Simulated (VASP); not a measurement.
# TiW (Cmmm) in VASP: single point with r2SCAN

Aim: the single point of TiW with r2SCAN.

All numbers are computed with VASP 6.6.1; they aren't measurements. Logs are shortened: lines on timing, memory, paths and dates and some standing lists are left out, and cuts for length are marked.

### 1 The cell of the first run

It takes space group Cmmm (No. 65, orthorhombic). The conventional cell has a = 3.187 Å, b = 4.509 Å, c = 4.468 Å, α = 90.00°, β = 90.00°, γ = 90.00°. Ti (site symmetry mmm) has 8 W at 2.74 to 3.17 Å and 6 Ti at 2.76 to 3.19 Å within 3.6 Å. W (site symmetry mmm) has 8 Ti at 2.74 to 3.17 Å and 6 W at 2.76 to 3.19 Å within 3.6 Å.

### 2 Single point, r2SCAN

File POSCAR:

```
TiW
1.0
    1.5937252200     -2.2546343387      0.0000000000
    1.5937252200      2.2546343387      0.0000000000
    0.0000000000      0.0000000000      4.4681168022
Ti W
1 1
Direct
    0.0000000000      0.0000000000      0.0000000000
    0.5000000000      0.5000000000      0.5000000000
```

File INCAR.step1:

```
SYSTEM = TiW
PREC = Accurate ; ENCUT = 550
ISMEAR = 0 ; SIGMA = 0.1
LREAL = .FALSE. ; LASPH = .TRUE.
NELM = 120 ; NBANDS = 20
GGA = PE ; ALGO = Normal
EDIFF = 1E-5 ; LWAVE = .TRUE.
LCHARG = .FALSE. ; GGA_COMPAT = .FALSE.
```

File INCAR.step2:

```
SYSTEM = TiW
PREC = Accurate ; ENCUT = 550
EDIFF = 1E-6 ; ISMEAR = 0
SIGMA = 0.1 ; LREAL = .FALSE.
LASPH = .TRUE. ; NELM = 120
ALGO = Normal ; ISIF = 2
LWAVE = .FALSE. ; LCHARG = .TRUE.
METAGGA = R2SCAN ; LMIXTAU = .TRUE.
LELF = .TRUE. ; LVHAR = .TRUE.
NBANDS = 20 ; ISTART = 1
GGA_COMPAT = .FALSE.
```

File KPOINTS:

```
Automatic mesh
0
G
  8 8 4
  0 0 0
```

Potentials or basis: VASP PAW PBE potentials, release 64 (Ti_sv, W_sv).

On the command line:

```
> cat potpaw_PBE.64/Ti_sv/POTCAR potpaw_PBE.64/W_sv/POTCAR > POTCAR
> cp INCAR.step1 INCAR
> mpirun -np 1 vasp_std > vasp.out
> cp INCAR.step2 INCAR
> mpirun -np 1 vasp_std > vasp.out
```

OUTCAR:

```text
SYSTEM = TiW
   PREC = Accurate
   ENCUT = 550
   EDIFF = 1E-6
   ISMEAR = 0
   LREAL = .FALSE.
   LASPH = .TRUE.
   NELM = 120
   ISIF = 2
   METAGGA = R2SCAN
   ISTART = 1

 ion  position               nearest neighbor table
   1  0.000  0.000  0.000-   2 2.74   2 2.74   2 2.74   2 2.74   2 3.17   2 3.17   2 3.17   2 3.17

   2  0.500  0.500  0.500-   1 2.74   1 2.74   1 2.74   1 2.74   1 3.17   1 3.17   1 3.17   1 3.17

  LATTYP: Found a base centered orthorhombic cell.
 ALAT       =     3.1874504400
 B/A-ratio  =     1.4146945222
 C/A-ratio  =     1.4017839293

  Lattice vectors:

 A1 = (   1.5937252200,  -2.2546343387,   0.0000000000)
 A2 = (   1.5937252200,   2.2546343387,   0.0000000000)
 A3 = (   0.0000000000,   0.0000000000,   4.4681168022)

Analysis of symmetry for initial positions (statically):
=====================================================================
 Subroutine PRICEL returns:
 Original cell was already a primitive cell.

 Routine SETGRP: Setting up the symmetry group for a
 base centered orthorhombic supercell.

 Subroutine GETGRP returns: Found  8 space group operations
 (whereof  8 operations were pure point group operations)
 out of a pool of  8 trial point group operations.

The static configuration has the point symmetry D_2h.

Analysis of symmetry for dynamics (positions and initial velocities):
=====================================================================
 Subroutine PRICEL returns:
 Original cell was already a primitive cell.

 Routine SETGRP: Setting up the symmetry group for a
 base centered orthorhombic supercell.

 Subroutine GETGRP returns: Found  8 space group operations
 (whereof  8 operations were pure point group operations)
 out of a pool of  8 trial point group operations.

The dynamic configuration has the point symmetry D_2h.

 Subroutine INISYM returns: Found  8 space group operations
 (whereof  8 operations are pure point group operations),
 and found     1 'primitive' translations

----------------------------------------------------------------------------------------

                                     Primitive cell

  volume of cell :      32.1103

  direct lattice vectors                    reciprocal lattice vectors
     1.593725220 -2.254634339  0.000000000     0.313730368 -0.221765451  0.000000000
     1.593725220  2.254634339  0.000000000     0.313730368  0.221765451  0.000000000
     0.000000000  0.000000000  4.468116802     0.000000000  0.000000000  0.223807936

  length of vectors
     2.761038949  2.761038949  4.468116802     0.384196120  0.384196120  0.223807936

  position of ions in fractional coordinates (direct lattice)
     0.000000000  0.000000000  0.000000000
     0.500000000  0.500000000  0.500000000

  ion indices of the primitive-cell ions
   primitive index   ion index
                 1           1
                 2           2

----------------------------------------------------------------------------------------

 KPOINTS: Automatic mesh

Automatic generation of k-mesh.
 Grid dimensions read from file:
 generate k-points for:    8    8    4

 Generating k-lattice:

  Cartesian coordinates                     Fractional coordinates (reciprocal lattice)
     0.039216296 -0.027720681  0.000000000     0.125000000  0.000000000  0.000000000
     0.039216296  0.027720681  0.000000000     0.000000000  0.125000000  0.000000000
     0.000000000  0.000000000  0.055951984     0.000000000  0.000000000  0.250000000

  Length of vectors
     0.048024515  0.048024515  0.055951984

  Shift w.r.t. Gamma in fractional coordinates (k-lattice)
     0.000000000  0.000000000  0.000000000

 Subroutine IBZKPT returns following result:
 ===========================================

 Found     63 irreducible k-points:

 Following reciprocal coordinates:
            Coordinates               Weight
  0.000000  0.000000  0.000000      1.000000
  0.125000 -0.000000  0.000000      4.000000
  0.250000 -0.000000  0.000000      4.000000
  0.375000 -0.000000  0.000000      4.000000
  0.500000 -0.000000  0.000000      2.000000
  0.125000  0.125000  0.000000      2.000000
[... 16 lines left out ...]
  0.125000 -0.000000  0.250000      8.000000
  0.250000 -0.000000  0.250000      8.000000
 [... further k-points ...]
   k-points           NKPTS =     63   k-points in BZ     NKDIM =     63   number of bands    NBANDS=     20
   number of dos      NEDOS =    301   number of ions     NIONS =      2
   total plane-waves  NPLWV =  20736
   dimension x,y,z NGX =    24 NGY =   24 NGZ =   36
   dimension x,y,z NGXF=    48 NGYF=   48 NGZF=   72
   ions per type =               1   1
   NGX,Y,Z   is equivalent  to a cutoff of  14.45, 14.45, 13.39 a.u.
   NGXF,Y,Z  is equivalent  to a cutoff of  28.90, 28.90, 26.79 a.u.
 SYSTEM =  TiW
   PREC   = accura    normal or accurate (medium, high low for compatibility)
   ISTART =      1    job   : 0-new  1-cont  2-samecut
   ICHARG =      0    charge: 1-file 2-atom 10-const
   ISPIN  =      1    spin polarized calculation?
   LNONCOLLINEAR =      F non collinear calculations
   LSORBIT =      F    spin-orbit coupling
   LASPH  =      T    aspherical Exc in radial PAW
   ENCUT  =  550.0 eV  40.42 Ry    6.36 a.u.   5.28  5.28  8.54*2*pi/ulx,y,z
   NELM   =    120;   NELMIN=  2; NELMDL=  0     # of ELM steps
   EDIFF  = 0.1E-05   stopping-criterion for ELM
   LREAL  =      F    real-space projection
   EDIFFG = 0.1E-04   stopping-criterion for IOM
   NSW    =      0    number of steps for IOM
   IBRION =     -1    ionic relax: 0-MD 1-quasi-New 2-CG
   NFREE  =      0    steps in history (QN), initial steepest desc. (CG)
   ISIF   =      2    stress and relaxation
   ISYM   =      2    0-nonsym 1-usesym 2-fastsym
   POTIM  = 0.5000    time-step for ionic-motion
   TEBEG  =    0.0;   TEEND  =   0.0 temperature during run
   PSTRESS=    0.0 pullay stress
   NELECT =      26.0000    total number of electrons
   NUPDOWN=      -1.0000    fix difference up-down
   EMIN   =  10.00;   EMAX   =-10.00  energy-range for DOS
   EFERMI =   0.00;   METHOD = LEGACY
   ISMEAR =     0;   SIGMA  =   0.10  broadening in eV -4-tet -1-fermi 0-gaus
   EFERMI_NEDOS =   21; number of points for ismear=-14 and -15
   IALGO  =     38    algorithm
   IMIX   =      4    mixing-type and parameters
     AMIX     =   0.40;   BMIX     =  1.00
     AMIX_MAG =   1.60;   BMIX_MAG =  1.00
  volume/ion in A,a.u.               =      16.06       108.35
  Fermi-wavevector in a.u.,A,eV,Ry     =   1.525871  2.883479 31.678219  2.328283
  Thomas-Fermi vector in A             =   2.633982
   LORBIT       =      0    0 simple, 1 ext, 2 COOP (PROOUT), +10 PAW based schemes
   METAGGA = R2SCAN    functional components
   LHFCALC =     F    Hartree Fock is set to
   AEXX    =    0.0000 exact exchange contribution
   IVDW    =     0    specifies the selected vdW correction
   LEPSILON=     F    determine dielectric tensor
   LRPA    =     F    only Hartree local field effects (RPA)
 non-spin polarized calculation
 Gauss-broadening in eV      SIGMA  =   0.10
  energy-cutoff  :      550.00
  volume of cell :       32.11
 maximum number of plane-waves:       956
 NGX is ok and might be reduce to    24
   NGX = 11   NGY = 11   NGZ = 17

 number of electron      25.9999999 magnetization

 Free energy of the ion-electron system (eV)
  ---------------------------------------------------
  ext. energy  EPLUGINS =         0.00000000
  ---------------------------------------------------
  free energy    TOTEN  =       -64.30148805 eV

  energy without entropy =      -64.28575909  energy(sigma->0) =      -64.29362357

 E-fermi :   9.6378     XC(G=0): -13.8603

 val. band max:        9.5976246127   @ k =   0.0000   0.0000   0.2500
 cond. band min:       9.6421353743   @ k =   0.1250  -0.0000   0.0000
 fundamental gap:      0.0445107616
 Fermi energy:         9.6377555811

 k-point     1 :       0.0000    0.0000    0.0000
  band No.  band energies     occupation
      1     -65.6240      2.00000
      2     -49.0437      2.00000
      3     -29.2871      2.00000
      4     -28.8154      2.00000
      5     -28.6224      2.00000
      6     -24.1483      2.00000
[... 12 lines left out ...]
     19      13.5053      0.00000
     20      15.4099      0.00000

 k-point     2 :       0.1250   -0.0000    0.0000
  band No.  band energies     occupation
      1     -65.6139      2.00000
      2     -49.0306      2.00000
      3     -29.2631      2.00000
      4     -28.9067      2.00000
      5     -28.6795      2.00000
      6     -24.1469      2.00000
[... 12 lines left out ...]
     19      13.7647      0.00000
     20      16.2317      0.00000

 k-point     3 :       0.2500   -0.0000    0.0000
  band No.  band energies     occupation
      1     -65.5894      2.00000
      2     -48.9989      2.00000
      3     -29.2115      2.00000
      4     -29.2046      2.00000
      5     -28.7225      2.00000
      6     -24.2758      2.00000
[... 12 lines left out ...]
     19      13.5470      0.00000
     20      18.3072      0.00000

 k-point     4 :       0.3750   -0.0000    0.0000
  band No.  band energies     occupation
      1     -65.5648      2.00000
      2     -48.9670      2.00000
      3     -29.5283      2.00000
      4     -29.1452      2.00000
      5     -28.7398      2.00000
      6     -24.4971      2.00000
[... 12 lines left out ...]
     19      13.8838      0.00000
     20      19.1469      0.00000

 k-point     5 :       0.5000   -0.0000    0.0000
  band No.  band energies     occupation
      1     -65.5546      2.00000
      2     -48.9537      2.00000
      3     -29.6575      2.00000
      4     -29.1203      2.00000
      5     -28.7454      2.00000
      6     -24.5877      2.00000
[... 12 lines left out ...]
     19      15.4843      0.00000
     20      17.4985      0.00000

 k-point     6 :       0.1250    0.1250    0.0000
  band No.  band energies     occupation
      1     -65.6019      2.00000
      2     -49.0146      2.00000
      3     -29.2283      2.00000
      4     -28.9963      2.00000
      5     -28.7798      2.00000
      6     -24.1536      2.00000
[... 12 lines left out ...]
     19      13.5256      0.00000
     20      17.6433      0.00000

 k-point     7 :       0.2500    0.1250    0.0000
  band No.  band energies     occupation
      1     -65.5773      2.00000
      2     -48.9828      2.00000
      3     -29.2484      2.00000
      4     -29.1695      2.00000
      5     -28.8745      2.00000
      6     -24.3057      2.00000
[... 12 lines left out ...]
     19      13.9114      0.00000
     20      19.5513      0.00000
[... 277 lines left out ...]
 k-point    20 :      -0.3750    0.3750    0.0000
  band No.  band energies     occupation
      1     -65.5214      2.00000
      2     -48.9142      2.00000
      3     -29.5631      2.00000
      4     -29.2023      2.00000
      5     -29.0956      2.00000
      6     -24.5134      2.00000
[... 12 lines left out ...]
     19      14.8455      0.00000
     20      18.7147      0.00000

 k-point    21 :       0.5000    0.5000    0.0000
  band No.  band energies     occupation
      1     -65.5037      2.00000
      2     -48.8917      2.00000
      3     -29.7147      2.00000
      4     -29.2662      2.00000
      5     -29.0628      2.00000
      6     -24.6127      2.00000
[... 12 lines left out ...]
     19      16.1225      0.00000
     20      18.8909      0.00000

 k-point    22 :       0.0000    0.0000    0.2500
  band No.  band energies     occupation
      1     -65.6240      2.00000
      2     -49.0446      2.00000
      3     -29.2628      2.00000
      4     -28.8131      2.00000
      5     -28.6223      2.00000
      6     -24.1907      2.00000
[... 12 lines left out ...]
     19      13.3309      0.00000
     20      14.2782      0.00000

 k-point    23 :       0.1250   -0.0000    0.2500
  band No.  band energies     occupation
      1     -65.6139      2.00000
      2     -49.0314      2.00000
      3     -29.2443      2.00000
      4     -28.9070      2.00000
      5     -28.6793      2.00000
      6     -24.1812      2.00000
[... 12 lines left out ...]
     19      13.5060      0.00000
     20      14.9656      0.00000

 k-point    24 :       0.2500   -0.0000    0.2500
  band No.  band energies     occupation
      1     -65.5894      2.00000
      2     -48.9993      2.00000
      3     -29.2219      2.00000
      4     -29.1938      2.00000
      5     -28.7230      2.00000
      6     -24.2701      2.00000
[... 12 lines left out ...]
     19      13.5228      0.00000
     20      16.3021      0.00000

 [... further k-points ...]

------------------------ aborting loop because EDIFF is reached ----------------------------------------

  FORCE on cell =-STRESS in cart. coord.  units (eV):
  Direction    XX          YY          ZZ          XY          YZ          ZX
  --------------------------------------------------------------------------------------
  -------------------------------------------------------------------------------------
  Total       -0.2981560      0.2425357      0.0703628      0.0000000      0.0000000      0.0000000
  in kB      -14.8768201     12.1015820      3.5108270      0.0000000      0.0000000      0.0000000
  external PRESSURE =       0.2451963 kB  Pullay stress =       0.0000000 kB

 VOLUME and BASIS-vectors are now :
 -----------------------------------------------------------------------------
  energy-cutoff  :      550.00
  volume of cell :       32.11
      direct lattice vectors                 reciprocal lattice vectors
     1.593725220 -2.254634339  0.000000000     0.313730368 -0.221765451  0.000000000
     1.593725220  2.254634339  0.000000000     0.313730368  0.221765451  0.000000000
     0.000000000  0.000000000  4.468116802     0.000000000  0.000000000  0.223807936

 POSITION                                       TOTAL-FORCE (eV/Angst)
 -----------------------------------------------------------------------------------
      0.00000      0.00000      0.00000         0.000000      0.000000      0.000000
      1.59373      0.00000      2.23406        -0.000000      0.000000      0.000000
 -----------------------------------------------------------------------------------
    total drift:                                0.000000      0.000000     -0.000000

  FREE ENERGIE OF THE ION-ELECTRON SYSTEM (eV)
  ---------------------------------------------------
  free  energy   TOTEN  =       -64.3014880523 eV

  energy  without entropy=      -64.2857590929  energy(sigma->0) =      -64.29362357
```

Run time: 87 s. Hardware: 1 thread of Intel Xeon Platinum 8375C at 2.90GHz (Ice Lake), shared host; peak memory 0.19 GiB.

Results:

```
Free energy            : -64.3015 eV
Pressure               : 0.0 GPa
Band gap on the k mesh : zero (bands 13 and 14 overlap by 2.21 eV)
```

Stress tensor (GPa, compression positive):
```
-1.49  0.00  0.00
 0.00  1.21  0.00
 0.00  0.00  0.35
```

Caveat: the PAW data sets were made with another functional, which shifts forces and pressure a little; spin-orbit coupling is left out, which moves the levels of the heavy elements.

The gap in the log of VASP goes by the Fermi energy; the results here count the filled bands.